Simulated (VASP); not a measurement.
# CaZn5 (P6/mmm) in VASP: a series of runs

One crystal, CaZn5, is run at these levels: PBEsol; tasks: single point.

Program: VASP 6.6.1. These are calculated values, not measurements. Logs are shortened: lines on timing, memory, paths and dates and some standing lists are left out, and cuts for length are marked.

## Step 1: The cell of the first run

Symmetry: P6/mmm, No. 191, hexagonal system. Conventional cell: a = 5.307 Å, b = 5.307 Å, c = 4.194 Å, α = 90.00°, β = 90.00°, γ = 120.00°. Ca (site symmetry 6/mmm) has 18 Zn at 3.06 to 3.38 Å as nearest neighbours. Zn (site symmetry mmm) is surrounded by 8 Zn at 2.60 to 2.65 Å. Around Zn (site symmetry -6m2) lie 6 Zn at 2.60 Å.

The cell comes from a database or a generator and needn't be the stable form of this composition.

## Step 2: Single point, PBEsol (the database's cell and atoms)

Input file INCAR:

```
SYSTEM = CaZn5
ALGO = Normal ; EDIFF = 1E-7
ENCUT = 520 ; GGA = PS
ISIF = 2 ; ISMEAR = 0
LASPH = .True. ; LCHARG = .True.
LELF = .True. ; LREAL = .False.
LVHAR = .True. ; LWAVE = .False.
NBANDS = 44 ; NELM = 100
PREC = Accurate ; SIGMA = 0.1
```

Input file KPOINTS:

```
k-points
0
Gamma
  9 9 8
  0 0 0
```

Input file POSCAR:

```
CaZn5
1.0
    5.3070165992      0.0000000000      0.0000000000
   -2.6535082996      4.5960111932      0.0000000000
    0.0000000000      0.0000000000      4.1944531300
Ca Zn
1 5
Direct
    0.0000000000      0.0000000000      0.0000000000
    0.5000000000      0.0000000000      0.5000000000
    0.5000000000      0.5000000000      0.5000000000
    0.0000000000      0.5000000000      0.5000000000
    0.3333333300      0.6666666700      0.0000000000
    0.6666666700      0.3333333300      0.0000000000
```

Potentials or basis: VASP PAW PBE potentials, release 64 (Ca_sv, Zn).

Started as:

```console
> cat potpaw_PBE.64/Ca_sv/POTCAR potpaw_PBE.64/Zn/POTCAR > POTCAR
> mpirun -np 1 vasp_std > vasp.out
```

OUTCAR:

```text
SYSTEM = CaZn5
   EDIFF = 1E-7
   ENCUT = 520
   GGA = PS
   ISIF = 2
   ISMEAR = 0
   LASPH = .True.
   LREAL = .False.
   NELM = 100
   PREC = Accurate

 ion  position               nearest neighbor table
   1  0.000  0.000  0.000-   5 3.06   6 3.06   5 3.06   6 3.06   6 3.06   5 3.06
   2  0.500  0.000  0.500-   5 2.60   6 2.60   5 2.60   6 2.60   3 2.65   4 2.65   3 2.65   4 2.65

   3  0.500  0.500  0.500-   5 2.60   6 2.60   5 2.60   6 2.60   2 2.65   2 2.65   4 2.65   4 2.65

   4  0.000  0.500  0.500-   5 2.60   6 2.60   5 2.60   6 2.60   2 2.65   2 2.65   3 2.65   3 2.65

   5  0.333  0.667  0.000-   2 2.60   2 2.60   4 2.60   4 2.60   3 2.60   3 2.60   1 3.06   1 3.06
                             1 3.06
   6  0.667  0.333  0.000-   2 2.60   2 2.60   4 2.60   4 2.60   3 2.60   3 2.60   1 3.06   1 3.06
                             1 3.06

  LATTYP: Found a hexagonal cell.
 ALAT       =     5.3070165992
 C/A-ratio  =     0.7903599040

  Lattice vectors:

 A1 = (   5.3070165992,   0.0000000000,   0.0000000000)
 A2 = (  -2.6535082996,   4.5960111932,   0.0000000000)
 A3 = (   0.0000000000,   0.0000000000,   4.1944531300)

Analysis of symmetry for initial positions (statically):
=====================================================================
 Subroutine PRICEL returns:
 Original cell was already a primitive cell.

 Routine SETGRP: Setting up the symmetry group for a
 hexagonal supercell.

 Subroutine GETGRP returns: Found 24 space group operations
 (whereof 24 operations were pure point group operations)
 out of a pool of 24 trial point group operations.

The static configuration has the point symmetry D_6h.

Analysis of symmetry for dynamics (positions and initial velocities):
=====================================================================
 Subroutine PRICEL returns:
 Original cell was already a primitive cell.

 Routine SETGRP: Setting up the symmetry group for a
 hexagonal supercell.

 Subroutine GETGRP returns: Found 24 space group operations
 (whereof 24 operations were pure point group operations)
 out of a pool of 24 trial point group operations.

The dynamic configuration has the point symmetry D_6h.

 Subroutine INISYM returns: Found 24 space group operations
 (whereof 24 operations are pure point group operations),
 and found     1 'primitive' translations

----------------------------------------------------------------------------------------

                                     Primitive cell

  volume of cell :     102.3074

  direct lattice vectors                    reciprocal lattice vectors
     5.307016599  0.000000000  0.000000000     0.188429786  0.108789987  0.000000000
    -2.653508300  4.596011193  0.000000000     0.000000000  0.217579975  0.000000000
     0.000000000  0.000000000  4.194453130     0.000000000  0.000000000  0.238410102

  length of vectors
     5.307016599  5.307016599  4.194453130     0.217579975  0.217579975  0.238410102

  position of ions in fractional coordinates (direct lattice)
     0.000000000  0.000000000  0.000000000
     0.500000000  0.000000000  0.500000000
     0.500000000  0.500000000  0.500000000
     0.000000000  0.500000000  0.500000000
     0.333333330  0.666666670  0.000000000
     0.666666670  0.333333330  0.000000000

  ion indices of the primitive-cell ions
   primitive index   ion index
                 1           1
                 2           2
                 3           3
                 4           4
                 5           5
                 6           6

----------------------------------------------------------------------------------------

 KPOINTS: k-points

Automatic generation of k-mesh.
 Grid dimensions read from file:
 generate k-points for:    9    9    8

 Generating k-lattice:

  Cartesian coordinates                     Fractional coordinates (reciprocal lattice)
     0.020936643  0.012087776  0.000000000     0.111111111 -0.000000000  0.000000000
     0.000000000  0.024175553  0.000000000     0.000000000  0.111111111  0.000000000
     0.000000000  0.000000000  0.029801263     0.000000000  0.000000000  0.125000000

  Length of vectors
     0.024175553  0.024175553  0.029801263

  Shift w.r.t. Gamma in fractional coordinates (k-lattice)
     0.000000000  0.000000000  0.000000000

 Subroutine IBZKPT returns following result:
 ===========================================

 Found     60 irreducible k-points:

 Following reciprocal coordinates:
            Coordinates               Weight
  0.000000  0.000000  0.000000      1.000000
  0.111111  0.000000  0.000000      6.000000
  0.222222  0.000000  0.000000      6.000000
  0.333333  0.000000  0.000000      6.000000
  0.444444  0.000000  0.000000      6.000000
  0.111111  0.111111  0.000000      6.000000
[... 16 lines left out ...]
  0.333333  0.222222  0.125000     24.000000
  0.333333  0.333333  0.125000      4.000000
 [... further k-points ...]
   k-points           NKPTS =     60   k-points in BZ     NKDIM =     60   number of bands    NBANDS=     44
   number of dos      NEDOS =    301   number of ions     NIONS =      6
   total plane-waves  NPLWV =  51200
   dimension x,y,z NGX =    40 NGY =   40 NGZ =   32
   dimension x,y,z NGXF=    80 NGYF=   80 NGZF=   64
   ions per type =               1   5
   NGX,Y,Z   is equivalent  to a cutoff of  12.53, 12.53, 12.68 a.u.
   NGXF,Y,Z  is equivalent  to a cutoff of  25.06, 25.06, 25.37 a.u.
 SYSTEM =  CaZn5
   PREC   = accura    normal or accurate (medium, high low for compatibility)
   ISTART =      0    job   : 0-new  1-cont  2-samecut
   ICHARG =      2    charge: 1-file 2-atom 10-const
   ISPIN  =      1    spin polarized calculation?
   LNONCOLLINEAR =      F non collinear calculations
   LSORBIT =      F    spin-orbit coupling
   LASPH  =      T    aspherical Exc in radial PAW
   ENCUT  =  520.0 eV  38.22 Ry    6.18 a.u.   9.87  9.87  7.80*2*pi/ulx,y,z
   NELM   =    100;   NELMIN=  2; NELMDL= -5     # of ELM steps
   EDIFF  = 0.1E-06   stopping-criterion for ELM
   LREAL  =      F    real-space projection
   EDIFFG = 0.1E-05   stopping-criterion for IOM
   NSW    =      0    number of steps for IOM
   IBRION =     -1    ionic relax: 0-MD 1-quasi-New 2-CG
   NFREE  =      0    steps in history (QN), initial steepest desc. (CG)
   ISIF   =      2    stress and relaxation
   ISYM   =      2    0-nonsym 1-usesym 2-fastsym
   POTIM  = 0.5000    time-step for ionic-motion
   TEBEG  =    0.0;   TEEND  =   0.0 temperature during run
   PSTRESS=    0.0 pullay stress
   NELECT =      70.0000    total number of electrons
   NUPDOWN=      -1.0000    fix difference up-down
   EMIN   =  10.00;   EMAX   =-10.00  energy-range for DOS
   EFERMI =   0.00;   METHOD = LEGACY
   ISMEAR =     0;   SIGMA  =   0.10  broadening in eV -4-tet -1-fermi 0-gaus
   EFERMI_NEDOS =   21; number of points for ismear=-14 and -15
   IALGO  =     38    algorithm
   IMIX   =      4    mixing-type and parameters
     AMIX     =   0.40;   BMIX     =  1.00
     AMIX_MAG =   1.60;   BMIX_MAG =  1.00
  volume/ion in A,a.u.               =      17.05       115.07
  Fermi-wavevector in a.u.,A,eV,Ry     =   1.442576  2.726072 28.314052  2.081024
  Thomas-Fermi vector in A             =   2.561080
   LORBIT       =      0    0 simple, 1 ext, 2 COOP (PROOUT), +10 PAW based schemes
   GGA     = PS    functional components
   LHFCALC =     F    Hartree Fock is set to
   AEXX    =    0.0000 exact exchange contribution
   IVDW    =     0    specifies the selected vdW correction
   LEPSILON=     F    determine dielectric tensor
   LRPA    =     F    only Hartree local field effects (RPA)
 non-spin polarized calculation
 Gauss-broadening in eV      SIGMA  =   0.10
  energy-cutoff  :      520.00
  volume of cell :      102.31
 maximum number of plane-waves:      2775
 NGX is ok and might be reduce to    40
   NGX = 19   NGY = 19   NGZ = 15

 number of electron      69.9999986 magnetization

 Free energy of the ion-electron system (eV)
  ---------------------------------------------------
  ext. energy  EPLUGINS =         0.00000000
  ---------------------------------------------------
  free energy    TOTEN  =       -11.45357675 eV

  energy without entropy =      -11.43667568  energy(sigma->0) =      -11.44512621

 E-fermi :   2.9233     XC(G=0): -11.0827

 val. band max:        2.9079620338   @ k =   0.4444   0.0000   0.3750
 cond. band min:       2.9365347654   @ k =   0.3333   0.2222   0.2500
 fundamental gap:      0.0285727316
 Fermi energy:         2.9233201042

 k-point     1 :       0.0000    0.0000    0.0000
  band No.  band energies     occupation
      1     -37.6888      2.00000
      2     -18.8371      2.00000
      3     -18.8371      2.00000
      4     -18.7734      2.00000
      5      -6.8354      2.00000
      6      -5.3008      2.00000
[... 36 lines left out ...]
     43       8.7999      0.00000
     44       8.8652      0.00000

 k-point     2 :       0.1111    0.0000    0.0000
  band No.  band energies     occupation
      1     -37.6888      2.00000
      2     -18.8382      2.00000
      3     -18.8372      2.00000
      4     -18.7734      2.00000
      5      -6.7616      2.00000
      6      -5.2728      2.00000
[... 36 lines left out ...]
     43       7.8626      0.00000
     44       8.9596      0.00000

 k-point     3 :       0.2222    0.0000    0.0000
  band No.  band energies     occupation
      1     -37.6887      2.00000
      2     -18.8411      2.00000
      3     -18.8378      2.00000
      4     -18.7733      2.00000
      5      -6.5526      2.00000
      6      -5.1969      2.00000
[... 36 lines left out ...]
     43       7.9210      0.00000
     44       8.8508      0.00000

 k-point     4 :       0.3333    0.0000    0.0000
  band No.  band energies     occupation
      1     -37.6886      2.00000
      2     -18.8444      2.00000
      3     -18.8383      2.00000
      4     -18.7733      2.00000
      5      -6.2533      2.00000
      6      -5.1041      2.00000
[... 882 lines left out ...]
     43       8.3456      0.00000
     44       8.7351      0.00000

 k-point    23 :       0.3333    0.2222    0.1250
  band No.  band energies     occupation
      1     -37.6883      2.00000
      2     -18.8442      2.00000
      3     -18.8404      2.00000
      4     -18.7793      2.00000
      5      -5.7414      2.00000
      6      -5.3517      2.00000
[... 36 lines left out ...]
     43       7.8023      0.00000
     44       8.2229      0.00000

 k-point    24 :       0.3333    0.3333    0.1250
  band No.  band energies     occupation
      1     -37.6883      2.00000
      2     -18.8426      2.00000
      3     -18.8426      2.00000
      4     -18.7793      2.00000
      5      -5.5226      2.00000
      6      -5.5226      2.00000
[... 36 lines left out ...]
     43       7.6595      0.00000
     44       8.1374      0.00000

 [... further k-points ...]
[... 5 lines left out ...]
  --------------------------------------------------------------------------------------
  -------------------------------------------------------------------------------------
  Total       -0.4478175     -0.4478175     -1.0346846      0.0000000      0.0000000      0.0000000
  in kB       -7.0130144     -7.0130144    -16.2036066      0.0000000      0.0000000      0.0000000
  external PRESSURE =     -10.0765451 kB  Pullay stress =       0.0000000 kB

 VOLUME and BASIS-vectors are now :
 -----------------------------------------------------------------------------
  energy-cutoff  :      520.00
  volume of cell :      102.31
      direct lattice vectors                 reciprocal lattice vectors
     5.307016599  0.000000000  0.000000000     0.188429786  0.108789987  0.000000000
    -2.653508300  4.596011193  0.000000000     0.000000000  0.217579975  0.000000000
     0.000000000  0.000000000  4.194453130     0.000000000  0.000000000  0.238410102

 POSITION                                       TOTAL-FORCE (eV/Angst)
 -----------------------------------------------------------------------------------
      0.00000      0.00000      0.00000         0.000000      0.000000      0.000000
      2.65351      0.00000      2.09723         0.000000      0.000000      0.000000
      1.32675      2.29801      2.09723         0.000000      0.000000      0.000000
     -1.32675      2.29801      2.09723         0.000000      0.000000      0.000000
     -0.00000      3.06401      0.00000         0.000000     -0.000000      0.000000
      2.65351      1.53200      0.00000        -0.000000      0.000000      0.000000
 -----------------------------------------------------------------------------------
    total drift:                               -0.000000     -0.000000     -0.000000

  FREE ENERGIE OF THE ION-ELECTRON SYSTEM (eV)
  ---------------------------------------------------
  free  energy   TOTEN  =       -11.4535767472 eV

  energy  without entropy=      -11.4366756805  energy(sigma->0) =      -11.44512621
```

Wall time 3.7 min (1 thread of AMD EPYC 9R45 (Zen 5), shared host); peak memory 0.31 GiB.

What came out:

```yaml
Free_energy: -11.4536 eV
Pressure: -1.0 GPa
Band_gap_on_the_k_mesh: none (metal or under the smearing width)
```

Stress tensor (GPa, compression positive):
```
-0.70  0.00  0.00
 0.00 -0.70  0.00
 0.00  0.00 -1.62
```

Caveat: the PAW data sets were made with another functional, which shifts forces and pressure a little.

## Step 3: Single point, PBEsol (strained and moved within the space group)

Input file INCAR:

```
SYSTEM = CaZn5
PREC = Accurate
ENCUT = 520
EDIFF = 1E-7
ISMEAR = 0
SIGMA = 0.1
LREAL = .FALSE.
LASPH = .TRUE.
NELM = 100
ALGO = Normal
ISIF = 2
LWAVE = .FALSE.
LCHARG = .FALSE.
GGA = PS
NBANDS = 44
```

Input file KPOINTS:

```
Automatic mesh
0
G
  9 9 8
  0 0 0
```

Input file POSCAR:

```
CaZn5
1.0
    5.3282977358      0.0000000000      0.0000000000
   -2.6641488679      4.6144411981      0.0000000000
    0.0000000000      0.0000000000      4.4629400749
Ca Zn
1 5
Direct
    0.0000000000      0.0000000000      0.0000000000
    0.5000000000      0.0000000000      0.5000000000
    0.5000000000      0.5000000000      0.5000000000
    0.0000000000      0.5000000000      0.5000000000
    0.3333333333      0.6666666667      0.0000000000
    0.6666666667      0.3333333333      0.0000000000
```

Potentials or basis: VASP PAW PBE potentials, release 64 (Ca_sv, Zn).

Started as:

```console
> cat potpaw_PBE.64/Ca_sv/POTCAR potpaw_PBE.64/Zn/POTCAR > POTCAR
> mpirun -np 1 vasp_std > vasp.out
```

Run time: 4.7 min. Hardware: 1 thread of AMD EPYC 9R45 (Zen 5), shared host; peak memory 0.34 GiB.

Results (log left out):

| Property | Result |
| --- | --- |
| Free energy | -11.2163 eV |
| Pressure | -5.0 GPa |
| Band gap on the k mesh | none (metal or under the smearing width) |

Stress tensor (GPa, compression positive):
```
-3.28  0.00  0.00
 0.00 -3.28  0.00
 0.00  0.00 -8.38
```

Levels at points of the mesh, in eV from the Fermi level:
| k point | band 32 | band 33 | band 34 | band 35 | band 36 | band 37 | band 38 | band 39 |
| --- | --- | --- | --- | --- | --- | --- | --- | --- |
| (0.00, 0.00, 0.00) | -1.98 | -1.98 | -1.55 | -0.54 | -0.17 | -0.17 | 2.80 | 3.43 |
| (0.00, 0.00, 0.50) | -2.10 | -1.02 | -1.02 | 0.02 | 0.02 | 0.15 | 0.73 | 0.73 |

Caveat: the PAW data sets were made with another functional, which shifts forces and pressure a little.

[end of part 1 of 2]
